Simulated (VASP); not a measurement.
# Te (P3_121) in VASP: single point with LDA

Aim: the single point of Te with LDA.

Program: VASP 6.6.1. These are calculated values, not measurements. Logs are shortened: lines on timing, memory, paths and dates and some standing lists are left out, and cuts for length are marked.

## (1) The cell of the first run

The structure is trigonal, space group P3_121 (No. 152). Conventional cell: a = 4.457 Å, b = 4.457 Å, c = 5.929 Å, α = 90.00°, β = 90.00°, γ = 120.00°. Within 3.8 Å of Te (site symmetry 2) lie 6 Te at 2.89 to 3.46 Å.

## (2) Single point, LDA

INCAR

```
  PREC = Accurate
  ENCUT = 520
  EDIFF = 1E-6
  ISMEAR = 0
  SIGMA = 0.01
  LREAL = False
  LASPH = True
  NELM = 100
  ALGO = Normal
  ISIF = 2
  LWAVE = False
  LCHARG = True
  LELF = True
  LVHAR = True
  NBANDS = 16
  LUSENCCL = False
```

KPOINTS

```
regular mesh
0
Gamma
  6 6 4
```

POSCAR

```
Te
1.0
    4.4572000000      0.0000000000      0.0000000000
   -2.2286000000      3.8600484297      0.0000000000
    0.0000000000      0.0000000000      5.9290000000
Te
3
Direct
    0.2729113554      0.0000000000      0.3333333333
    0.0000000000      0.2729113554      0.6666666667
    0.7270886446      0.7270886446      0.0000000000
```

Potentials or basis: VASP PAW LDA potentials, release 64 (Te).

On the command line:

```sh
> cat potpaw_LDA.64/Te/POTCAR > POTCAR
> mpirun -np 1 vasp_std > vasp.out
```

OUTCAR:

```text
PREC = Accurate
   ENCUT = 520
   EDIFF = 1E-6
   ISMEAR = 0
   LREAL = False
   LASPH = True
   NELM = 100
   ISIF = 2

 ion  position               nearest neighbor table
   1  0.273  0.000  0.333-   3 2.89   2 2.89   3 3.46   3 3.46   2 3.46   2 3.46
   2  0.000  0.273  0.667-   3 2.89   1 2.89   3 3.46   3 3.46   1 3.46   1 3.46
   3  0.727  0.727  0.000-   2 2.89   1 2.89   1 3.46   2 3.46   2 3.46   1 3.46

  LATTYP: Found a hexagonal cell.
 ALAT       =     4.4572000000
 C/A-ratio  =     1.3302073050

  Lattice vectors:

 A1 = (   4.4572000000,   0.0000000000,   0.0000000000)
 A2 = (  -2.2286000000,   3.8600484297,   0.0000000000)
 A3 = (   0.0000000000,   0.0000000000,   5.9290000000)

Analysis of symmetry for initial positions (statically):
=====================================================================
 Subroutine PRICEL returns:
 Original cell was already a primitive cell.

 Routine SETGRP: Setting up the symmetry group for a
 hexagonal supercell.

 Subroutine GETGRP returns: Found  6 space group operations
 (whereof  2 operations were pure point group operations)
 out of a pool of 24 trial point group operations.

The static configuration has the point symmetry C_2 .
 The point group associated with its full space group is D_3 .

Analysis of symmetry for dynamics (positions and initial velocities):
=====================================================================
 Subroutine PRICEL returns:
 Original cell was already a primitive cell.

 Routine SETGRP: Setting up the symmetry group for a
 hexagonal supercell.

 Subroutine GETGRP returns: Found  6 space group operations
 (whereof  2 operations were pure point group operations)
 out of a pool of 24 trial point group operations.

The dynamic configuration has the point symmetry C_2 .
 The point group associated with its full space group is D_3 .

 Subroutine INISYM returns: Found  6 space group operations
 (whereof  2 operations are pure point group operations),
 and found     1 'primitive' translations

----------------------------------------------------------------------------------------

                                     Primitive cell

  volume of cell :     102.0085

  direct lattice vectors                    reciprocal lattice vectors
     4.457200000  0.000000000  0.000000000     0.224356098  0.129532054 -0.000000000
    -2.228600000  3.860048430  0.000000000     0.000000000  0.259064107  0.000000000
     0.000000000  0.000000000  5.929000000     0.000000000 -0.000000000  0.168662506

  length of vectors
     4.457200000  4.457200000  5.929000000     0.259064107  0.259064107  0.168662506

  position of ions in fractional coordinates (direct lattice)
     0.272911355  0.000000000  0.333333333
     0.000000000  0.272911355  0.666666667
     0.727088645  0.727088645  0.000000000

  ion indices of the primitive-cell ions
   primitive index   ion index
                 1           1
                 2           2
                 3           3

----------------------------------------------------------------------------------------

 KPOINTS: regular mesh

Automatic generation of k-mesh.
 Grid dimensions read from file:
 generate k-points for:    6    6    4

 Generating k-lattice:

  Cartesian coordinates                     Fractional coordinates (reciprocal lattice)
     0.037392683  0.021588676 -0.000000000     0.166666667 -0.000000000  0.000000000
     0.000000000  0.043177351  0.000000000     0.000000000  0.166666667  0.000000000
     0.000000000 -0.000000000  0.042165627     0.000000000  0.000000000  0.250000000

  Length of vectors
     0.043177351  0.043177351  0.042165627

  Shift w.r.t. Gamma in fractional coordinates (k-lattice)
     0.000000000  0.000000000  0.000000000

 Subroutine IBZKPT returns following result:
 ===========================================

 Found     24 irreducible k-points:

 Following reciprocal coordinates:
            Coordinates               Weight
  0.000000  0.000000  0.000000      1.000000
  0.166667  0.000000  0.000000      6.000000
  0.333333  0.000000  0.000000      6.000000
  0.500000  0.000000  0.000000      3.000000
  0.166667  0.166667  0.000000      6.000000
  0.333333  0.166667  0.000000     12.000000
[... 16 lines left out ...]
  0.333333  0.166667  0.500000     12.000000
  0.333333  0.333333  0.500000      2.000000
   k-points           NKPTS =     24   k-points in BZ     NKDIM =     24   number of bands    NBANDS=     16
   number of dos      NEDOS =    301   number of ions     NIONS =      3
   total plane-waves  NPLWV =  62208
   dimension x,y,z NGX =    36 NGY =   36 NGZ =   48
   dimension x,y,z NGXF=    72 NGYF=   72 NGZF=   96
   ions per type =               3
   NGX,Y,Z   is equivalent  to a cutoff of  13.43, 13.43, 13.46 a.u.
   NGXF,Y,Z  is equivalent  to a cutoff of  26.85, 26.85, 26.92 a.u.
 SYSTEM =  unknown system
   PREC   = accura    normal or accurate (medium, high low for compatibility)
   ISTART =      0    job   : 0-new  1-cont  2-samecut
   ICHARG =      2    charge: 1-file 2-atom 10-const
   ISPIN  =      1    spin polarized calculation?
   LNONCOLLINEAR =      F non collinear calculations
   LSORBIT =      F    spin-orbit coupling
   LASPH  =      T    aspherical Exc in radial PAW
   ENCUT  =  520.0 eV  38.22 Ry    6.18 a.u.   8.29  8.29 11.02*2*pi/ulx,y,z
   NELM   =    100;   NELMIN=  2; NELMDL= -5     # of ELM steps
   EDIFF  = 0.1E-05   stopping-criterion for ELM
   LREAL  =      F    real-space projection
   EDIFFG = 0.1E-04   stopping-criterion for IOM
   NSW    =      0    number of steps for IOM
   IBRION =     -1    ionic relax: 0-MD 1-quasi-New 2-CG
   NFREE  =      0    steps in history (QN), initial steepest desc. (CG)
   ISIF   =      2    stress and relaxation
   ISYM   =      2    0-nonsym 1-usesym 2-fastsym
   POTIM  = 0.5000    time-step for ionic-motion
   TEBEG  =    0.0;   TEEND  =   0.0 temperature during run
   PSTRESS=    0.0 pullay stress
   NELECT =      18.0000    total number of electrons
   NUPDOWN=      -1.0000    fix difference up-down
   EMIN   =  10.00;   EMAX   =-10.00  energy-range for DOS
   EFERMI =   0.00;   METHOD = LEGACY
   ISMEAR =     0;   SIGMA  =   0.01  broadening in eV -4-tet -1-fermi 0-gaus
   EFERMI_NEDOS =   21; number of points for ismear=-14 and -15
   IALGO  =     38    algorithm
   IMIX   =      4    mixing-type and parameters
     AMIX     =   0.40;   BMIX     =  1.00
     AMIX_MAG =   1.60;   BMIX_MAG =  1.00
  volume/ion in A,a.u.               =      34.00       229.46
  Fermi-wavevector in a.u.,A,eV,Ry     =   0.918234  1.735211 11.471812  0.843154
  Thomas-Fermi vector in A             =   2.043293
   LORBIT       =      0    0 simple, 1 ext, 2 COOP (PROOUT), +10 PAW based schemes
   GGA     = CA    functional components
   LHFCALC =     F    Hartree Fock is set to
   AEXX    =    0.0000 exact exchange contribution
   IVDW    =     0    specifies the selected vdW correction
   LEPSILON=     F    determine dielectric tensor
   LRPA    =     F    only Hartree local field effects (RPA)
 non-spin polarized calculation
 Gauss-broadening in eV      SIGMA  =   0.01
  energy-cutoff  :      520.00
  volume of cell :      102.01
 maximum number of plane-waves:      2772
 NGX is ok and might be reduce to    36
   NGX = 17   NGY = 17   NGZ = 23

 number of electron      17.9999999 magnetization

 Free energy of the ion-electron system (eV)
  ---------------------------------------------------
  ext. energy  EPLUGINS =         0.00000000
  ---------------------------------------------------
  free energy    TOTEN  =       -11.34084459 eV

  energy without entropy =      -11.34084459  energy(sigma->0) =      -11.34084459

 E-fermi :   5.8618     XC(G=0):  -9.3019

 val. band max:        5.7864987962   @ k =   0.3333   0.3333   0.5000
 cond. band min:       5.9036656640   @ k =   0.3333   0.3333   0.5000
 fundamental gap:      0.1171668678
 Fermi energy:         5.8618348506

 k-point     1 :       0.0000    0.0000    0.0000
  band No.  band energies     occupation
      1      -7.8120      2.00000
      2      -4.5619      2.00000
      3      -4.5619      2.00000
      4       2.7595      2.00000
      5       3.0614      2.00000
      6       3.0614      2.00000
[... 8 lines left out ...]
     15      11.6460      0.00000
     16      11.9884      0.00000

 k-point     2 :       0.1667    0.0000    0.0000
  band No.  band energies     occupation
      1      -7.6237      2.00000
      2      -4.6292      2.00000
      3      -4.5153      2.00000
      4       1.6873      2.00000
      5       2.3266      2.00000
      6       2.6771      2.00000
[... 8 lines left out ...]
     15      11.8496      0.00000
     16      12.3182      0.00000

 k-point     3 :       0.3333    0.0000    0.0000
  band No.  band energies     occupation
      1      -7.1248      2.00000
      2      -4.9682      2.00000
      3      -4.4075      2.00000
      4       0.9743      2.00000
      5       1.5967      2.00000
      6       2.1734      2.00000
[... 8 lines left out ...]
     15      12.7704      0.00000
     16      13.6378      0.00000

 k-point     4 :       0.5000    0.0000    0.0000
  band No.  band energies     occupation
      1      -6.7245      2.00000
      2      -5.3366      2.00000
      3      -4.3466      2.00000
      4       0.9876      2.00000
      5       1.3951      2.00000
      6       2.1685      2.00000
[... 8 lines left out ...]
     15      14.2812      0.00000
     16      14.6463      0.00000
[... 324 lines left out ...]
 k-point    22 :       0.1667    0.1667    0.5000
  band No.  band energies     occupation
      1      -6.5454      2.00000
      2      -6.4483      2.00000
      3      -3.5164      2.00000
      4       1.2537      2.00000
      5       1.9175      2.00000
      6       2.0938      2.00000
[... 8 lines left out ...]
     15      12.2887      0.00000
     16      12.4929      0.00000

 k-point    23 :       0.3333    0.1667    0.5000
  band No.  band energies     occupation
      1      -6.2424      2.00000
      2      -6.0040      2.00000
      3      -4.2182      2.00000
      4       0.4140      2.00000
      5       1.3442      2.00000
      6       1.5311      2.00000
[... 8 lines left out ...]
     15      12.4684      0.00000
     16      13.1914      0.00000

 k-point    24 :       0.3333    0.3333    0.5000
  band No.  band energies     occupation
      1      -5.9788      2.00000
      2      -5.9788      2.00000
      3      -4.4258      2.00000
      4       0.6426      2.00000
      5       0.7612      2.00000
      6       0.7612      2.00000
[... 8 lines left out ...]
     15      12.1412      0.00000
     16      12.7809      0.00000

------------------------ aborting loop because EDIFF is reached ----------------------------------------

  FORCE on cell =-STRESS in cart. coord.  units (eV):
  Direction    XX          YY          ZZ          XY          YZ          ZX
  --------------------------------------------------------------------------------------
  -------------------------------------------------------------------------------------
  Total       -1.4567762     -1.4567762     -1.5223851      0.0000000      0.0000000      0.0000000
  in kB      -22.8805838    -22.8805838    -23.9110569      0.0000000      0.0000000      0.0000000
  external PRESSURE =     -23.2240748 kB  Pullay stress =       0.0000000 kB

 VOLUME and BASIS-vectors are now :
 -----------------------------------------------------------------------------
  energy-cutoff  :      520.00
  volume of cell :      102.01
      direct lattice vectors                 reciprocal lattice vectors
     4.457200000  0.000000000  0.000000000     0.224356098  0.129532054 -0.000000000
    -2.228600000  3.860048430  0.000000000     0.000000000  0.259064107  0.000000000
     0.000000000  0.000000000  5.929000000     0.000000000 -0.000000000  0.168662506

 POSITION                                       TOTAL-FORCE (eV/Angst)
 -----------------------------------------------------------------------------------
      1.21642      0.00000      1.97633        -0.032642     -0.000000     -0.000000
     -0.60821      1.05345      3.95267         0.016321     -0.028269      0.000000
      1.62039      2.80660      0.00000         0.016321      0.028269      0.000000
 -----------------------------------------------------------------------------------
    total drift:                                0.000000     -0.000000      0.000000

  FREE ENERGIE OF THE ION-ELECTRON SYSTEM (eV)
  ---------------------------------------------------
  free  energy   TOTEN  =       -11.3408445919 eV

  energy  without entropy=      -11.3408445919  energy(sigma->0) =      -11.34084459
```

It took 16 s on 1 × NVIDIA H100 80GB with 1 thread of Intel Xeon Platinum 8481C at 2.70GHz (Sapphire Rapids), shared host; peak memory 1.2 GiB.

Results:

- Free energy: -11.3408 eV
- Pressure: -2.3 GPa
- Largest force: 0.033 eV/Å
- Band gap on the k mesh: 0.12 eV

Forces on the atoms (eV/Å):
```
Te  -0.033  0.000  0.000
Te   0.016 -0.028  0.000
Te   0.016  0.028  0.000
```

Stress tensor (GPa, compression positive):
```
-2.29  0.00  0.00
 0.00 -2.29  0.00
 0.00  0.00 -2.39
```

Caveat: spin-orbit coupling is left out, which moves the levels of the heavy elements. A k mesh can miss the band edges.
